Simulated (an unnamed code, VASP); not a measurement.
**ZnS in two plane-wave programs**

One calculation is typed for both programs; each brings its own data sets. How far apart do they land? The cell is taken from a series of runs on this material, whose earlier steps may have relaxed, scaled, displaced or heated it; both programs get it as it stands.

Method: plane waves, with VASP 6.6.1 beside it; PBE, in the unnamed code.

**1. The structure**

The structure is tetragonal, space group I-4m2 (No. 119). The conventional cell has a = 3.908 Å, b = 3.908 Å, c = 5.226 Å, α = 90.00°, β = 90.00°, γ = 90.00°. S has 4 Zn at 2.35 Å nearest. Zn has 4 S at 2.35 Å nearest. Farther neighbours and most contacts between anions are not listed.

**2. VASP: zone-centre phonons, PBE**

Second derivatives magnify differences that forces hide, and they need a tight electronic threshold.

Lines of VASP's logs that name or quote its potential files are left out.

File INCAR:

```
SYSTEM = ZnS
PREC = Accurate
ENCUT = 500
EDIFF = 1E-08
NELM = 120
ISMEAR = 0
SIGMA = 0.01
LREAL = .FALSE.
ALGO = Normal
GGA = PE
NBANDS = 15
LORBIT = 11
LWAVE = .FALSE.
LCHARG = .FALSE.
ISIF = 2
IBRION = 8
LEPSILON = .TRUE.
LASPH = .TRUE.
GGA_COMPAT = .FALSE.
EFERMI = MIDGAP
KPAR = 2
```

File POSCAR:

```
ZnS
1.0
    0.0000000000      2.7630904627      2.6129576210
    2.7630904627      0.0000000000      2.6129576210
    2.7630904627      2.7630904627      0.0000000000
S Zn
1 1
Direct
    0.0000000000      0.0000000000      0.0000000000
    0.7500000000      0.7500000000      0.7500000000
```

File KPOINTS:

```
Automatic mesh
0
Gamma
12 12 12
0 0 0
```

The projector-augmented-wave data sets are S and Zn (PBE family, release 64).

Command:

```sh
mpirun -np 2 vasp_std
```

Numbers of over 12 decimals in the logs are rounded to 6 here.

Log:

```text
[banner, memory and clock lines left out]
running    2 mpi-ranks, on    1 nodes
 distrk:  each k-point on    1 cores,    2 groups
 distr:  one band on    1 cores,    1 groups

 POSCAR found type information on POSCAR S Zn
 POSCAR found :  2 types and       2 ions
 LDA part: xc-table for (Slater+PW92), standard interpolation
 POSCAR, INCAR and KPOINTS ok, starting setup
 FFT: planning ... GRIDC
 FFT: planning ... GRID_SOFT
 FFT: planning ... GRID
 WAVECAR not read
 entering main loop
       N       E                     dE             d eps       ncg     rms          rms(c)
DAV:   1     0.804229969339E+02    0.80423E+02   -0.83975E+03  4890   0.137E+03
DAV:   2    -0.195972950345E+01   -0.82383E+02   -0.77174E+02  5492   0.260E+02
DAV:   3    -0.721382045956E+01   -0.52541E+01   -0.52269E+01  6080   0.626E+01
DAV:   4    -0.726952509821E+01   -0.55705E-01   -0.55676E-01  5947   0.674E+00
DAV:   5    -0.727017364680E+01   -0.64855E-03   -0.64853E-03  6248   0.700E-01    0.671E+00
DAV:   6    -0.686050998733E+01    0.40966E+00   -0.79050E-01  7445   0.318E+01    0.524E+00
DAV:   7    -0.684142463985E+01    0.19085E-01   -0.26610E-01  5646   0.479E+00    0.270E+00
DAV:   8    -0.684074522049E+01    0.67942E-03   -0.52574E-03  6045   0.810E-01    0.730E-01
DAV:   9    -0.684101495286E+01   -0.26973E-03   -0.12281E-03  5954   0.293E-01    0.981E-02
DAV:  10    -0.684117936944E+01   -0.16442E-03   -0.19213E-04  5731   0.138E-01    0.513E-02
DAV:  11    -0.684117667933E+01    0.26901E-05   -0.31008E-05  6255   0.855E-02    0.613E-03
DAV:  12    -0.684117748081E+01   -0.80148E-06   -0.38109E-06  6720   0.238E-02    0.392E-03
DAV:  13    -0.684117744328E+01    0.37533E-07   -0.73630E-07  5724   0.106E-02    0.222E-03
DAV:  14    -0.684117743277E+01    0.10515E-07   -0.84186E-08  6318   0.246E-03    0.112E-03
DAV:  15    -0.684117744331E+01   -0.10540E-07   -0.15458E-09  3936   0.802E-04    0.551E-04
DAV:  16    -0.684117745317E+01   -0.98685E-08   -0.32055E-09  3348   0.127E-03
   1 F= -.68411775E+01 E0= -.68411775E+01  d E =0.000000E+00
 Linear response reoptimize wavefunctions to high precision
DAV:   1    -0.684117745338E+01   -0.21032E-09   -0.15558E-09  4329   0.304E-04
DAV:   2    -0.684117745338E+01   -0.68212E-12   -0.10002E-10  2718   0.850E-05
 Linear response G [H, r] |phi>, progress :
  Direction:   1
       N       E                     dE             d eps       ncg     rms
RMM:   1    -0.474439642693E+02   -0.47444E+02    0.14595E+02  8318   0.706E+01
RMM:   2    -0.490775560478E+02   -0.16336E+01   -0.96371E+00  8508   0.249E+01
RMM:   3    -0.492616506205E+02   -0.18409E+00   -0.59006E-01  9206   0.577E+00
RMM:   4    -0.492676443424E+02   -0.59937E-02   -0.21237E-02  9345   0.115E+00
RMM:   5    -0.492678501432E+02   -0.20580E-03   -0.12428E-03  9600   0.264E-01
RMM:   6    -0.492679101101E+02   -0.59967E-04   -0.13311E-04  9596   0.680E-02
RMM:   7    -0.492679103907E+02   -0.28058E-06   -0.13514E-05  9721   0.192E-02
RMM:   8    -0.492679107965E+02   -0.40580E-06   -0.23093E-06  9759   0.599E-03
RMM:   9    -0.492679107755E+02    0.20986E-07   -0.14795E-06  9033   0.192E-03
RMM:  10    -0.492679107738E+02    0.16348E-08    0.58536E-06  7180   0.725E-04
RMM:  11    -0.492679106673E+02    0.10651E-06    0.54279E-06  6217   0.291E-04
RMM:  12    -0.492679108559E+02   -0.18860E-06    0.20566E-06  5422   0.162E-04
RMM:  13    -0.492679106956E+02    0.16033E-06    0.78400E-06  4893   0.108E-04
RMM:  14    -0.492679109233E+02   -0.22772E-06   -0.19356E-06  4396   0.905E-05
RMM:  15    -0.492679106710E+02    0.25227E-06    0.45620E-06  3991   0.844E-05
RMM:  16    -0.492679109295E+02   -0.25847E-06   -0.14998E-06  3715   0.815E-05
RMM:  17    -0.492679106923E+02    0.23726E-06    0.17806E-06  3514   0.825E-05
 Linear response G [H, r] |phi>, progress :
  Direction:   2
       N       E                     dE             d eps       ncg     rms
RMM:   1    -0.449786549558E+02   -0.44979E+02    0.16209E+02  8267   0.712E+01
RMM:   2    -0.471394371823E+02   -0.21608E+01   -0.86611E+00  8451   0.240E+01
RMM:   3    -0.473163797631E+02   -0.17694E+00   -0.53581E-01  9120   0.546E+00
RMM:   4    -0.473208019798E+02   -0.44222E-02   -0.15998E-02  9396   0.112E+00
RMM:   5    -0.473214538707E+02   -0.65189E-03   -0.19084E-03  9571   0.267E-01
RMM:   6    -0.473214867262E+02   -0.32856E-04   -0.11131E-04  9599   0.710E-02
RMM:   7    -0.473214905888E+02   -0.38626E-05   -0.20494E-05  9716   0.198E-02
RMM:   8    -0.473214908200E+02   -0.23125E-06   -0.79431E-06  9746   0.617E-03
RMM:   9    -0.473214906100E+02    0.21000E-06   -0.40773E-06  8957   0.195E-03
RMM:  10    -0.473214906200E+02   -0.99557E-08    0.24290E-06  7083   0.732E-04
RMM:  11    -0.473214905514E+02    0.68602E-07   -0.37812E-06  6169   0.313E-04
RMM:  12    -0.473214905702E+02   -0.18762E-07    0.11702E-05  5455   0.185E-04
RMM:  13    -0.473214905026E+02    0.67600E-07   -0.60730E-06  4966   0.139E-04
[...]
RMM:   4    -0.580841324214E+00   -0.15685E-01   -0.19355E-02 25800   0.751E-01    0.224E-01
RMM:   5    -0.596611451353E+00   -0.15770E-01   -0.12786E-03 24902   0.224E-01    0.554E-02
RMM:   6    -0.596730498509E+00   -0.11905E-03   -0.17933E-04 26244   0.740E-02    0.271E-02
RMM:   7    -0.598092807840E+00   -0.13623E-02   -0.41514E-05 25201   0.333E-02    0.346E-03
[...]
RMM:   8    -0.574895722538E+00   -0.79895E-04   -0.12166E-06 15503   0.665E-03    0.155E-03
RMM:   9    -0.574891646996E+00    0.40755E-05   -0.23709E-07 15387   0.221E-03    0.563E-04
RMM:  10    -0.574899044118E+00   -0.73971E-05   -0.36294E-08 15815   0.459E-04    0.245E-04
RMM:  11    -0.574895709139E+00    0.33350E-05   -0.52190E-09 14358   0.336E-04    0.104E-05
RMM:  12    -0.574895313443E+00    0.39570E-06    0.13364E-08 10986   0.750E-05    0.114E-05
RMM:  13    -0.574895420003E+00   -0.10656E-06    0.12221E-09  6972   0.393E-05    0.249E-06
 change of polarisation eV/A/(eV/A) component  3 :     0.325     0.025     1.059
 dielectric tensor                  component  3 :     1.473     0.115     5.804
 Linear response DOF=           4
 Linear response progress:
  Degree of freedom:   1/  4
       N       E                     dE             d eps       ncg     rms          rms(c)
RMM:   1    -0.107303953647E+00   -0.10730E+00    0.50742E-02 36028   0.221E+00
RMM:   2    -0.104850920838E+00    0.24530E-02   -0.47358E-03 22863   0.636E-01    0.165E-01
RMM:   3    -0.105329358804E+00   -0.47844E-03   -0.29649E-04 24713   0.137E-01    0.816E-02
RMM:   4    -0.105847592040E+00   -0.51823E-03   -0.56505E-05 25243   0.516E-02    0.164E-02
RMM:   5    -0.105892099648E+00   -0.44508E-04   -0.38085E-06 26142   0.142E-02    0.965E-03
RMM:   6    -0.105879443656E+00    0.12656E-04   -0.34628E-07 25611   0.404E-03    0.522E-03
RMM:   7    -0.105883762154E+00   -0.43185E-05   -0.13738E-07 24575   0.159E-03    0.385E-04
RMM:   8    -0.105883134851E+00    0.62730E-06    0.40550E-09 26545   0.386E-04    0.773E-05
RMM:   9    -0.105882421432E+00    0.71342E-06    0.35625E-10 25295   0.159E-04    0.603E-05
RMM:  10    -0.105882737906E+00   -0.31647E-06   -0.17149E-09 26654   0.517E-05    0.120E-05
RMM:  11    -0.105882813701E+00   -0.75796E-07    0.45065E-10 26593   0.212E-05    0.102E-05
RMM:  12    -0.105882804222E+00    0.94796E-08    0.32405E-09 24444   0.519E-06    0.659E-07
 first order change of Fermi-energy   0.11685E-03
 force on displaced ion       1 direction 1 :  -5.633   0.000   0.000
 Born effective charge ion    1 direction 1 :  -2.076   0.000   0.000
 Linear response progress:
  Degree of freedom:   2/  4
       N       E                     dE             d eps       ncg     rms          rms(c)
RMM:   1    -0.106776601424E+00   -0.10678E+00    0.47496E-02 20837   0.218E+00
RMM:   2    -0.104563378801E+00    0.22132E-02   -0.46144E-03 13639   0.622E-01    0.154E-01
RMM:   3    -0.105008851228E+00   -0.44547E-03   -0.26842E-04 14480   0.130E-01    0.780E-02
RMM:   4    -0.105502869635E+00   -0.49402E-03   -0.44475E-05 14662   0.477E-02    0.154E-02
RMM:   5    -0.105551101702E+00   -0.48232E-04   -0.29439E-06 15216   0.127E-02    0.932E-03
RMM:   6    -0.105538500555E+00    0.12601E-04   -0.30329E-07 14881   0.367E-03    0.467E-03
RMM:   7    -0.105541891580E+00   -0.33910E-05   -0.87154E-08 14280   0.141E-03    0.385E-04
RMM:   8    -0.105541617872E+00    0.27371E-06    0.15192E-09 15408   0.359E-04    0.665E-05
RMM:   9    -0.105541032214E+00    0.58566E-06    0.15309E-09 14653   0.141E-04    0.493E-05
RMM:  10    -0.105541304670E+00   -0.27246E-06   -0.19473E-10 15454   0.431E-05    0.110E-05
RMM:  11    -0.105541385226E+00   -0.80556E-07    0.17332E-09 15507   0.180E-05    0.856E-06
RMM:  12    -0.105541378239E+00    0.69870E-08    0.52458E-09 14001   0.453E-06    0.819E-07
 first order change of Fermi-energy   0.91121E-03
 force on displaced ion       1 direction 3 :   0.000   0.000  -5.390
 Born effective charge ion    1 direction 3 :   0.000   0.000  -1.929
 Linear response progress:
  Degree of freedom:   3/  4
       N       E                     dE             d eps       ncg     rms          rms(c)
RMM:   1    -0.211659962448E+00   -0.21166E+00   -0.10289E-02 20128   0.205E+00
RMM:   2    -0.209803171998E+00    0.18568E-02   -0.28342E-03 22914   0.421E-01    0.113E-01
RMM:   3    -0.209521246212E+00    0.28193E-03   -0.56270E-05 27114   0.625E-02    0.666E-02
RMM:   4    -0.209124689289E+00    0.39656E-03   -0.13019E-05 26445   0.287E-02    0.322E-03
RMM:   5    -0.209109357920E+00    0.15331E-04   -0.31360E-07 28084   0.412E-03    0.162E-03
RMM:   6    -0.209109219504E+00    0.13842E-06   -0.12114E-07 27031   0.221E-03    0.387E-04
RMM:   7    -0.209109077415E+00    0.14209E-06   -0.11646E-08 28339   0.502E-04    0.128E-04
RMM:   8    -0.209108780944E+00    0.29647E-06   -0.44278E-09 27474   0.273E-04    0.493E-05
RMM:   9    -0.209108620425E+00    0.16052E-06    0.77260E-10 28336   0.768E-05    0.627E-06
RMM:  10    -0.209108656117E+00   -0.35692E-07    0.10729E-10 28766   0.158E-05    0.352E-06
RMM:  11    -0.209108673604E+00   -0.17486E-07    0.26513E-11 27045   0.882E-06    0.789E-07
RMM:  12    -0.209108674712E+00   -0.11088E-08   -0.86251E-11 18423   0.186E-06    0.359E-07
 first order change of Fermi-energy  -0.10260E-04
 force on displaced ion       2 direction 1 :  -5.734   0.000  -0.000
 Born effective charge ion    2 direction 1 :   2.076   0.000   0.000
 Linear response progress:
  Degree of freedom:   4/  4
       N       E                     dE             d eps       ncg     rms          rms(c)
RMM:   1    -0.211169178570E+00   -0.21117E+00   -0.77738E-03 11885   0.206E+00
RMM:   2    -0.209534078204E+00    0.16351E-02   -0.25462E-03 13391   0.401E-01    0.106E-01
RMM:   3    -0.209245854236E+00    0.28822E-03   -0.51244E-05 15808   0.594E-02    0.633E-02
RMM:   4    -0.208831774557E+00    0.41408E-03   -0.13510E-05 15381   0.296E-02    0.261E-03
RMM:   5    -0.208822194691E+00    0.95799E-05   -0.25187E-07 16432   0.381E-03    0.164E-03
RMM:   6    -0.208821661882E+00    0.53281E-06   -0.16718E-07 15504   0.259E-03    0.347E-04
RMM:   7    -0.208821650827E+00    0.11055E-07   -0.87245E-10 16599   0.324E-04    0.123E-04
RMM:   8    -0.208821017636E+00    0.63319E-06   -0.28208E-09 15617   0.253E-04    0.213E-05
RMM:   9    -0.208821043348E+00   -0.25712E-07    0.46127E-10 16840   0.492E-05    0.760E-06
RMM:  10    -0.208821091244E+00   -0.47896E-07    0.23307E-10 16503   0.165E-05    0.318E-06
RMM:  11    -0.208821105966E+00   -0.14722E-07    0.62618E-11 15672   0.651E-06    0.798E-07
RMM:  12    -0.208821105659E+00    0.30712E-09    0.29563E-11 10894   0.161E-06    0.313E-07
 first order change of Fermi-energy  -0.89925E-04
 force on displaced ion       2 direction 3 :  -0.000  -0.000  -5.456
 Born effective charge ion    2 direction 3 :   0.000   0.000   1.929
 Born effective charges drift removed
 Linear response finished
```

Hardware: 2 MPI ranks of Intel Xeon Platinum 8488C (Sapphire Rapids), shared host.

Parts of OUTCAR (step 2):

```text
ion  position               nearest neighbor table
   1  0.000  0.000  0.000-   2 2.35   2 2.35   2 2.35   2 2.35
   2  0.750  0.750  0.750-   1 2.35   1 2.35   1 2.35   1 2.35

  LATTYP: Found a body centered tetragonal cell.
 ALAT       =     3.9076000064
 C/A-ratio  =     1.3373721040

 Subroutine GETGRP returns: Found  8 space group operations
 (whereof  8 operations were pure point group operations)

The static configuration has the point symmetry D_2d.

 Found    163 irreducible k-points:

   k-points           NKPTS =    163   k-points in BZ     NKDIM =    163   number of bands    NBANDS=     15

   dimension x,y,z NGX =    28 NGY =   28 NGZ =   28
   dimension x,y,z NGXF=    56 NGYF=   56 NGZF=   56

   ENCUT  =  500.0 eV  36.75 Ry    6.06 a.u.   6.93  6.93  7.12*2*pi/ulx,y,z

   NELECT =      18.0000    total number of electrons

 k-points in reciprocal lattice and weights: Automatic mesh
   0.00000000  0.00000000  0.00000000       0.001
   0.08333333  0.00000000  0.00000000       0.005
   0.16666667  0.00000000  0.00000000       0.005
   0.25000000  0.00000000  0.00000000       0.005
   0.33333333  0.00000000  0.00000000       0.005
   0.41666667  0.00000000  0.00000000       0.005
   0.50000000  0.00000000  0.00000000       0.002
   0.08333333  0.08333333  0.00000000       0.001
   0.16666667  0.08333333  0.00000000       0.005
[...]
-0.33333333  0.16666667  0.50000000       0.002
  -0.25000000  0.25000000  0.50000000       0.001

 average (electrostatic) potential at core
       1 -88.6526       2 -36.3360

  Total        0.0364733      0.0364733      0.5432946      0.0000000      0.0000000     -0.0000000
  in kB        1.4646455      1.4646455     21.8169163      0.0000000      0.0000000     -0.0000000
  external PRESSURE =       8.2487357 kB  Pullay stress =       0.0000000 kB

  energy-cutoff  :      500.00
  volume of cell :       39.90
      direct lattice vectors                 reciprocal lattice vectors
     0.000000000  2.763090463  2.612957621    -0.180956797  0.180956797  0.191354041
     2.763090463  0.000000000  2.612957621     0.180956797 -0.180956797  0.191354041
     2.763090463  2.763090463  0.000000000     0.180956797  0.180956797 -0.191354041

 POSITION                                       TOTAL-FORCE (eV/Angst)
 -----------------------------------------------------------------------------------
      0.00000      0.00000      0.00000         0.000000      0.000000      0.000000
      4.14464      4.14464      3.91944        -0.000000     -0.000000     -0.000000
 -----------------------------------------------------------------------------------
    total drift:                                0.000001      0.000001     -0.000001

 MACROSCOPIC STATIC DIELECTRIC TENSOR (including local field effects in DFT)
 ------------------------------------------------------
           6.012097     0.000000     0.000000
          -0.000000     6.012097    -0.000000
           0.000000     0.000000     5.803779
 ------------------------------------------------------

 PIEZOELECTRIC TENSOR (including local field effects)  for field in x, y, z        (C/m^2)
          XX          YY          ZZ          XY          YZ          ZX
  --------------------------------------------------------------------------------
  x     0.00000    -0.00000     0.00000     0.00000    -0.66373     0.00000
  y     0.00000     0.00000     0.00000     0.00000     0.00000    -0.66373
  z     0.00000     0.00000     0.00000    -0.71915     0.00000     0.00000

 BORN EFFECTIVE CHARGES (including local field effects) (in |e|, cummulative output)
 ---------------------------------------------------------------------------------
 ion    1
    1    -2.07586     0.00000     0.00000
    2     0.00000    -2.07586     0.00000
    3     0.00000     0.00000    -1.92897
 ion    2
    1     2.07586     0.00000     0.00000
    2     0.00000     2.07586     0.00000
    3     0.00000     0.00000     1.92897

 Eigenvectors and eigenvalues of the dynamical matrix
 ----------------------------------------------------

   1 f  =    8.022736 THz    50.408337 2PiTHz  267.609667 cm-1    33.179355 meV
             X         Y         Z           dx          dy          dz
      0.000000  0.000000  0.000000    -0.464491   -0.671762   -0.000000
      4.144636  4.144636  3.919436     0.328186    0.474634    0.000000

   2 f  =    8.022736 THz    50.408337 2PiTHz  267.609667 cm-1    33.179355 meV
             X         Y         Z           dx          dy          dz
      0.000000  0.000000  0.000000     0.671762   -0.464491   -0.000000
      4.144636  4.144636  3.919436    -0.474634    0.328186    0.000000

   3 f  =    7.840523 THz    49.263461 2PiTHz  261.531705 cm-1    32.425784 meV
             X         Y         Z           dx          dy          dz
      0.000000  0.000000  0.000000     0.000000   -0.000000    0.817494
      4.144636  4.144636  3.919436    -0.000000    0.000000   -0.575937

   4 f/i=    0.022281 THz     0.139997 2PiTHz    0.743223 cm-1     0.092148 meV
             X         Y         Z           dx          dy          dz
      0.000000  0.000000  0.000000    -0.000000    0.000000   -0.575937
      4.144636  4.144636  3.919436    -0.000000    0.000000   -0.817494

   5 f/i=    0.033696 THz     0.211720 2PiTHz    1.123989 cm-1     0.139357 meV
             X         Y         Z           dx          dy          dz
      0.000000  0.000000  0.000000     0.343537   -0.463644   -0.000000
      4.144636  4.144636  3.919436     0.486217   -0.656209   -0.000000

   6 f/i=    0.033696 THz     0.211720 2PiTHz    1.123989 cm-1     0.139357 meV
             X         Y         Z           dx          dy          dz
      0.000000  0.000000  0.000000    -0.463644   -0.343537   -0.000000
      4.144636  4.144636  3.919436    -0.656209   -0.486217   -0.000000

 MACROSCOPIC STATIC DIELECTRIC TENSOR IONIC CONTRIBUTION
 ------------------------------------------------------
           3.438622     0.000000     0.000000
           0.000000     3.438622     0.000000
           0.000000     0.000000     3.111908
 ------------------------------------------------------

 ELASTIC MODULI CONTR FROM IONIC RELAXATION (kBar)
 Direction    XX          YY          ZZ          XY          YZ          ZX
 --------------------------------------------------------------------------------
 XX           0.0000      0.0000      0.0000      0.0000      0.0000      0.0000
 YY           0.0000      0.0000      0.0000      0.0000      0.0000      0.0000
 ZZ           0.0000      0.0000      0.0000      0.0000      0.0000      0.0000
 XY           0.0000      0.0000      0.0000   -178.5862      0.0000      0.0000
 YZ           0.0000      0.0000      0.0000      0.0000   -199.0805      0.0000
 ZX           0.0000      0.0000      0.0000      0.0000      0.0000   -183.0037
 --------------------------------------------------------------------------------

 PIEZOELECTRIC TENSOR IONIC CONTR  for field in x, y, z        (C/m^2)
          XX          YY          ZZ          XY          YZ          ZX
  --------------------------------------------------------------------------------
  x     0.00000     0.00000     0.00000     0.00000     0.77854     0.00000
  y     0.00000     0.00000     0.00000     0.00000     0.00000     0.74644
  z     0.00000     0.00000     0.00000     0.70147     0.00000     0.00000
```

The gap is read on the k-mesh alone, so it is an upper bound where the band edges lie off the mesh. Energies printed during the response cycles are not total energies of the cell. The dielectric response converges more slowly with the mesh than energies do, so tensor and charges may still move on a finer one.

(Part 1 of 2 ends here.)

[Lines on the potential files, build, host, timing and source positions are cut from VASP's logs without a mark.]

[Logs are printed without paths, hosts, clocks, repeated set-up lines and the standing remarks that a program may print on its own settings, such as how far it seeks lower states.]

[Hosts, paths, dates, database ids (printed as entryN), source tags and the programs' standing remarks are cut or masked in the printed files.]

[VASP runs that did not converge can be left out without a line of their own.]
